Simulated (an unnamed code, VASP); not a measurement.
## C (undercooled, nearly rigid carbon at 4800 K): VASP beside the unnamed code

Wanted: the spread between two codes on one cell, functional and k mesh. The cell is taken from a series of runs on this material, whose earlier steps may have relaxed, scaled, displaced or heated it; both programs get it as it stands.

Main program and level: unnamed code; plane waves, with VASP 6.6.1 beside it; PBE.

## (1) Starting point

The cell holds 160 atoms: 160 C. Cell: a = 12.112 Å, b = 12.112 Å, c = 12.112 Å, α = 90.0°, β = 90.0°, γ = 90.0°. As first built, before any earlier steps moved the atoms or strained the cell (in the runner's words): 160 atoms (160 C) placed at random at 1.8 g/cm^3, melted at 5500 K for 10 ps at fixed volume with the LCBOP (Los and Fasolino, Phys. Rev. B 68, 024107 (2003)). Snapshot at the end of a hold of 5 ps at 4800 K and fixed volume.

## (2) the unnamed code: single point, PBE

The unnamed code runs on its default PAW (the set named soft_2) files.

With cell and atoms fixed, the geometry can't cause a difference; cores, projectors, grids and the points listed under the comparison can.

input.yaml

```yaml
crystal:
  lattice:
    - [12.1119, 0.0, 0.0]
    - [0.0, 12.1119, 0.0]
    - [0.0, 0.0, 12.1119]
  atoms:
    - { symbol: C, position: [0.63714, 0.89831, 0.48642] }
    - { symbol: C, position: [0.85764, 0.63343, 0.80622] }
    - { symbol: C, position: [0.40548, 0.29996, 0.03154] }
    - { symbol: C, position: [0.15374, 0.29224, 0.40331] }
    - { symbol: C, position: [0.98008, 0.74702, 0.16873] }
    - { symbol: C, position: [0.7798, 0.0257, 0.55693] }
    - { symbol: C, position: [0.8974, 0.11093, 0.24499] }
    - { symbol: C, position: [0.50548, 0.42884, 0.68384] }
    - { symbol: C, position: [0.83175, 0.17141, 0.86046] }
    - { symbol: C, position: [0.02438, 0.34397, 0.2392] }
    - { symbol: C, position: [0.81838, 0.74797, 0.83332] }
    - { symbol: C, position: [0.8299, 0.90957, 0.2677] }
    - { symbol: C, position: [0.03864, 0.24592, 0.85393] }
    - { symbol: C, position: [0.24913, 0.00483, 0.49152] }
    - { symbol: C, position: [0.17887, 0.55068, 0.16504] }
    - { symbol: C, position: [0.58132, 0.14293, 0.18176] }
    - { symbol: C, position: [0.24222, 0.54683, 0.94564] }
    - { symbol: C, position: [0.26977, 0.29338, 0.87412] }
    - { symbol: C, position: [0.38592, 0.07219, 0.02369] }
    - { symbol: C, position: [0.32593, 0.99905, 0.83707] }
    - { symbol: C, position: [0.13377, 0.60631, 0.56582] }
    - { symbol: C, position: [0.05249, 0.35804, 0.36304] }
    - { symbol: C, position: [0.91858, 0.58729, 0.53797] }
    - { symbol: C, position: [0.09145, 0.7694, 0.34867] }
    - { symbol: C, position: [0.83953, 0.82, 0.04176] }
    - { symbol: C, position: [0.00178, 0.3621, 0.85091] }
    - { symbol: C, position: [0.20179, 0.29969, 0.5103] }
    - { symbol: C, position: [0.54424, 0.95207, 0.00399] }
    - { symbol: C, position: [0.81322, 0.22177, 0.6419] }
    - { symbol: C, position: [0.44788, 0.97097, 0.06414] }
[... 124 atom lines left out ...]
    - { symbol: C, position: [0.52963, 0.4599, 0.0053] }
    - { symbol: C, position: [0.28311, 0.86209, 0.33131] }
    - { symbol: C, position: [0.16301, 0.22708, 0.83366] }
    - { symbol: C, position: [0.70998, 0.76887, 0.89359] }
    - { symbol: C, position: [0.4679, 0.76517, 0.68795] }
    - { symbol: C, position: [0.66283, 0.57098, 0.73286] }
kpoints:
  mp_grid: { grid: [1, 1, 1] }
hamiltonian:
  xc: pbe
scf:
  occupations: { method: fermi_dirac, width: 0.025 }
output:
  forces: true
  stress: true
  populations: intrinsic
  dos:
    method: { smearing: { sigma: 0.15 } }
    de: 0.1
    projected: { site_lists: { C: [C] } }
  eigenvalues: true
  write_density: true
  write_potential: true
  volumetric_format: npy
```

On the command line:

```bash
$ dft run input.yaml --threads 4 --pin off --max-ram 8192MiB --backend cpu --events-out ev --progress --plain --runs-dir out
```

Numbers of over 12 decimals in the logs are rounded to 6 here.

The log of the run:

```text
Engine: dft, aarch64-unknown-linux-gnu
Pseudopotentials: kind: paw
Pseudopotential: C, paw, valence charge 4, recommended cutoff 420 eV (normal), C.paw
Functional definition: PBE
  parameter kappa = 0.804
  parameter beta = 0.066725
  exchange = pbe_x(kappa = kappa, mu = beta*pi^2/3)
  correlation = pbe_c(beta = beta)
Crystal: 160 atoms, lattice volume = 1776.793 Å³
Basis set: ecut = 420 eV, 34697 PW (Γ), exchange–correlation on 162×162×162 points (8 copies of the dense FFT grid, shifted against one another)
Bands: 480, of which v1, the nominal top of the filled ones, is band 320 counted from 1 (319 counted from 0)
Symmetry: 1 space group operations
Space group: P1 (ITA 1), of the structure as read, at distance tolerance 1.2e-4 Å
k-points: 1
Non-local potential: C, projectors of the file, l = 0: 2, l = 1: 2, l = 2: 1
PAW form: soft (Blöchl's): semilocal exchange-correlation on the pseudo side does not see the compensation charge
PAW one-centre angular grid: C, 110 points (default); XC on 64 Gauss nodes
Initial density: superposition of atomic densities (neutral atoms: chi_scale 0, normalization atom), corrected by the library's trained network
Initial wavefunctions: pseudopotential atomic-orbital guess
Functional: x = pbe(κ = 0.804, μ = 0.219515), c = pbe(β = 0.066725)
SCF iter   1: F=—  HF=-39999.563527 eV  |F-HF|=—  |Δ(HF+E_count)|=         —  Δρ=1.46e-2  dr2=6.71e0  ethr=1.77e-3  ⟨swp⟩=6.0  Hψ=2114  notcnv=0  defer=98
preconditioner: auto → Resta (q_TF=auto, 2.301 Å⁻¹)  ε∞=3.7  [insulator: Δε(μ)=0.305 eV  Ē_g=13.442 eV  σ=0.025 eV  W_gap=1.00  n_scr=364 (ndim 8)  ℏωp=22.3 eV  f_vac=0.156  D(μ)=0.40/eV (n_scr^D=0)  ε∞_Penn≈3.7]
SCF iter   2: F=—  HF=-39998.858334 eV  |F-HF|=—  |Δ(HF+E_count)|=   7.05e-1  Δρ=1.00e-2  dr2=3.96e0  ethr=1.05e-3  ⟨swp⟩=3.0  Hψ=798  notcnv=0  defer=141
preconditioner: auto → LDOS  [insulator: Δε(μ)=0.178 eV  Ē_g=13.453 eV  σ=0.025 eV  W_gap=0.94  n_scr=364 (ndim 8)  ℏωp=22.3 eV  f_vac=0.156  D(μ)=5.05/eV (n_scr^D=6)  ε∞_Penn≈3.7  β→1.0]
SCF iter   3: F=—  HF=-39998.568225 eV  |F-HF|=—  |Δ(HF+E_count)|=   2.90e-1  Δρ=2.97e-3  dr2=2.61e-1  ethr=6.19e-4  ⟨swp⟩=2.0  Hψ=390  notcnv=0  defer=141
SCF iter   4: F=—  HF=-39998.567738 eV  |F-HF|=—  |Δ(HF+E_count)|=   4.88e-4  Δρ=1.44e-3  dr2=6.28e-2  ethr=4.08e-5  ⟨swp⟩=2.0  Hψ=596  notcnv=0  defer=141
SCF iter   5: F=—  HF=-39998.561093 eV  |F-HF|=—  |Δ(HF+E_count)|=   6.64e-3  Δρ=4.94e-4  dr2=5.90e-3  ethr=9.81e-6  ⟨swp⟩=2.0  Hψ=565  notcnv=0  defer=141
SCF iter   6: F=—  HF=-39998.560628 eV  |F-HF|=—  |Δ(HF+E_count)|=   4.65e-4  Δρ=1.99e-4  dr2=9.87e-4  ethr=9.22e-7  ⟨swp⟩=2.0  Hψ=647  notcnv=0  defer=141
SCF iter   7: F=—  HF=-39998.560660 eV  |F-HF|=—  |Δ(HF+E_count)|=   3.19e-5  Δρ=8.47e-5  dr2=1.43e-4  ethr=1.54e-7  ⟨swp⟩=2.0  Hψ=613  notcnv=0  defer=141
SCF iter   8: F=—  HF=-39998.560684 eV  |F-HF|=—  |Δ(HF+E_count)|=   2.39e-5  Δρ=3.45e-5  dr2=2.33e-5  ethr=2.23e-8  ⟨swp⟩=2.0  Hψ=613  notcnv=0  defer=141
SCF iter   9: F=—  HF=-39998.564092 eV  |F-HF|=—  |Δ(HF+E_count)|=   3.41e-3  Δρ=1.18e-5  dr2=2.22e-6  ethr=3.64e-9  ⟨swp⟩=3.0  Hψ=889  notcnv=0  defer=141
SCF iter  10: F=—  HF=-39998.564093 eV  |F-HF|=—  |Δ(HF+E_count)|=   8.77e-7  Δρ=4.77e-6  dr2=3.84e-7  ethr=3.47e-10  ⟨swp⟩=2.0  Hψ=587  notcnv=0  defer=141
SCF iter  11: F=-39998.564093 eV  HF=-39998.564093 eV  |F-HF|=3.18e-8  |Δ(HF+E_count)|=   1.34e-7  Δρ=1.97e-6  dr2=7.86e-8  ethr=1.56e-11  ⟨swp⟩=26.0  Hψ=4478  notcnv=0
SCF 1 converged in 11 iterations: F = -39998.564093 eV  dr2 = 7.86e-8
  greatest PAW one-centre occupation: 0.709 electrons in one spin orbital (limit 2), on the C atom at site 59 (counted from 0), in its partial waves of l = 0
[...]
atom 157  C     -0.01117168    -0.00644608    -0.01410467
  atom 158  C     -0.00301083     0.00298793     0.00799584
  atom 159  C      0.00312159     0.00836656    -0.00477092
  atom 160  C     -0.00053872    -0.00123946    -0.00150131
  max |Σ_I F_I| component: 3.43e-5 eV/Å
--- Stress (GPa, compression-positive) ---
      -13.040574      -1.382564       0.126585
       -1.382564      -9.711779      -0.004984
        0.126584      -0.004984      -6.844551
  P = ⅓ Tr σ = -9.8656 GPa (-98.656 kbar)
--- Band table (eV) ---
  k-point 0: bands = [... 316 lower, 4.2334, 4.2854, 4.3757, 4.4298, 4.6583, 4.6932, 4.7475, 4.7792, ... 156 higher]
--- intrinsic populations: 160 sites ---
  site symbol       q [e]
     0      C      3.9813
     1      C      3.9895
     2      C      3.9985
     3      C      3.9966
     4      C      4.0196
     5      C      3.9821
     6      C      4.0180
     7      C      4.0035
     8      C      3.9653
     9      C      3.9754
    10      C      3.9904
    11      C      4.0134
    12      C      4.0067
    13      C      4.0235
    14      C      4.0397
    15      C      3.9701
    16      C      4.0205
    17      C      4.0498
    18      C      3.9949
    19      C      4.0239
    20      C      4.0246
    21      C      4.0373
    22      C      3.9873
    23      C      4.0019
[...]
152      C      4.0408
   153      C      3.9937
   154      C      3.9445
   155      C      4.0185
   156      C      4.0199
   157      C      4.0219
   158      C      4.0291
   159      C      4.0029
  spilling = 0.000000 (of n_electrons = 640.000000)
```

Wall time 49 s (4 threads of Arm Neoverse V2, shared host); peak memory 2.4 GiB.

Reading the cycles: dr2 is the Hartree energy of the density residual (eV), the measure of convergence; HF is the Harris–Foulkes estimate of the energy, which meets the free energy F at convergence.

## (3) VASP: single point, PBE

The same cell, functional, mesh and smearing now go to VASP, with its own data sets.

Lines of VASP's logs that name or quote its potential files are left out.

INCAR

```
SYSTEM = C
PREC = Accurate
ENCUT = 600
EDIFF = 1E-06
NELM = 120
ISMEAR = -1
SIGMA = 0.025
LREAL = Auto
ALGO = Normal
GGA = PE
NBANDS = 432
LORBIT = 11
LWAVE = .FALSE.
LCHARG = .FALSE.
ISIF = 2
LASPH = .TRUE.
GGA_COMPAT = .FALSE.
EFERMI = MIDGAP
```

POSCAR

```
C
1.0
   12.1119000000      0.0000000000      0.0000000000
    0.0000000000     12.1119000000      0.0000000000
    0.0000000000      0.0000000000     12.1119000000
C
160
Direct
    0.6371400000      0.8983100000      0.4864200000
    0.8576400000      0.6334300000      0.8062200000
    0.4054800000      0.2999600000      0.0315400000
    0.1537400000      0.2922400000      0.4033100000
    0.9800800000      0.7470200000      0.1687300000
    0.7798000000      0.0257000000      0.5569300000
    0.8974000000      0.1109300000      0.2449900000
    0.5054800000      0.4288400000      0.6838400000
    0.8317500000      0.1714100000      0.8604600000
    0.0243800000      0.3439700000      0.2392000000
    0.8183800000      0.7479700000      0.8333200000
    0.8299000000      0.9095700000      0.2677000000
    0.0386400000      0.2459200000      0.8539300000
    0.2491300000      0.0048300000      0.4915200000
    0.1788700000      0.5506800000      0.1650400000
    0.5813200000      0.1429300000      0.1817600000
    0.2422200000      0.5468300000      0.9456400000
    0.2697700000      0.2933800000      0.8741200000
    0.3859200000      0.0721900000      0.0236900000
    0.3259300000      0.9990500000      0.8370700000
    0.1337700000      0.6063100000      0.5658200000
    0.0524900000      0.3580400000      0.3630400000
    0.9185800000      0.5872900000      0.5379700000
    0.0914500000      0.7694000000      0.3486700000
    0.8395300000      0.8200000000      0.0417600000
    0.0017800000      0.3621000000      0.8509100000
    0.2017900000      0.2996900000      0.5103000000
    0.5442400000      0.9520700000      0.0039900000
    0.8132200000      0.2217700000      0.6419000000
    0.4478800000      0.9709700000      0.0641400000
[... 124 atom lines left out ...]
    0.5296300000      0.4599000000      0.0053000000
    0.2831100000      0.8620900000      0.3313100000
    0.1630100000      0.2270800000      0.8336600000
    0.7099800000      0.7688700000      0.8935900000
    0.4679000000      0.7651700000      0.6879500000
    0.6628300000      0.5709800000      0.7328600000
```

KPOINTS

```
Automatic mesh
0
Gamma
1 1 1
0 0 0
```

PAW data sets: C (PBE family, release 64).

On the command line:

```bash
$ export OMP_NUM_THREADS=3
$ mpirun -np 1 vasp_gam
```

The log of the run:

```text
[banner, memory and clock lines left out]
running    1 mpi-ranks, on    1 nodes
[...]
Offloading initialized ...    1 GPUs detected
[...]
LDA part: xc-table for (Slater+PW92), standard interpolation
 POSCAR, INCAR and KPOINTS ok, starting setup
[...]
entering main loop
       N       E                     dE             d eps       ncg     rms          rms(c)
DAV:   1     0.493712728356E+04    0.49371E+04   -0.38704E+05   864   0.161E+03
DAV:   2    -0.884063510979E+03   -0.58212E+04   -0.55055E+04  1104   0.344E+02
DAV:   3    -0.138456352801E+04   -0.50050E+03   -0.48468E+03  1032   0.997E+01
DAV:   4    -0.140202764535E+04   -0.17464E+02   -0.17275E+02  1080   0.196E+01
[...]
DAV:  19    -0.132457380817E+04    0.53690E-05   -0.59084E-06   904   0.447E-03    0.395E-03
DAV:  20    -0.132457380685E+04    0.13136E-05   -0.16346E-06   656   0.244E-03    0.220E-03
DAV:  21    -0.132457380689E+04   -0.38610E-07   -0.77545E-07   648   0.161E-03
   1 F= -.13245738E+04 E0= -.13245702E+04  d E =-.724251E-02
```

OUTCAR, selected parts (step 3):

```text
  FREE ENERGIE OF THE ION-ELECTRON SYSTEM (eV)
  ---------------------------------------------------
  free  energy   TOTEN  =     -1324.5738068921 eV

  energy  without entropy=    -1324.5665643850  energy(sigma->0) =    -1324.57018564
```

The run ends at a pressure of -9.92 GPa, with forces up to 0.076 eV/Å.

## (4) Side by side

Known differences besides the potentials themselves: the cutoff is 420 eV in the unnamed code and 600 eV in VASP (PREC = Accurate, projectors in real space). Total energies have different zeros and are not compared.

The two programs side by side:

```csv
quantity,unnamed code,VASP,difference
pressure (GPa),-9.87,-9.92,+0.05
gap on the k mesh (eV),0.229,0.229,0.000
```

The largest component of a force difference here is 66 meV/Å. A gap on the mesh is an upper bound, since the band edges may lie between its points.

## (5) Summary of results

```yaml
r_m_s_force_difference_single_point_pbe: 15 meV/Å
```

**Reading.** The r.m.s. force difference is 15 meV/Å (single point, PBE), beyond the 12 meV/Å picked in this series as the mark of a large difference. What causes the difference of the single point, PBE pair stays open here. Such differences can come from data sets, numerical settings and the points named under the comparisons, not from the functional's error against experiment.

[Lines on the potential files, build, host, timing and source positions are cut from VASP's logs without a mark.]

[Logs are printed without paths, hosts, clocks, repeated set-up lines and the standing remarks that a program may print on its own settings, such as how far it seeks lower states.]

[Hosts, paths, dates, database ids (printed as entryN), source tags and the programs' standing remarks are cut or masked in the printed files.]

[VASP runs that did not converge can be left out without a line of their own.]
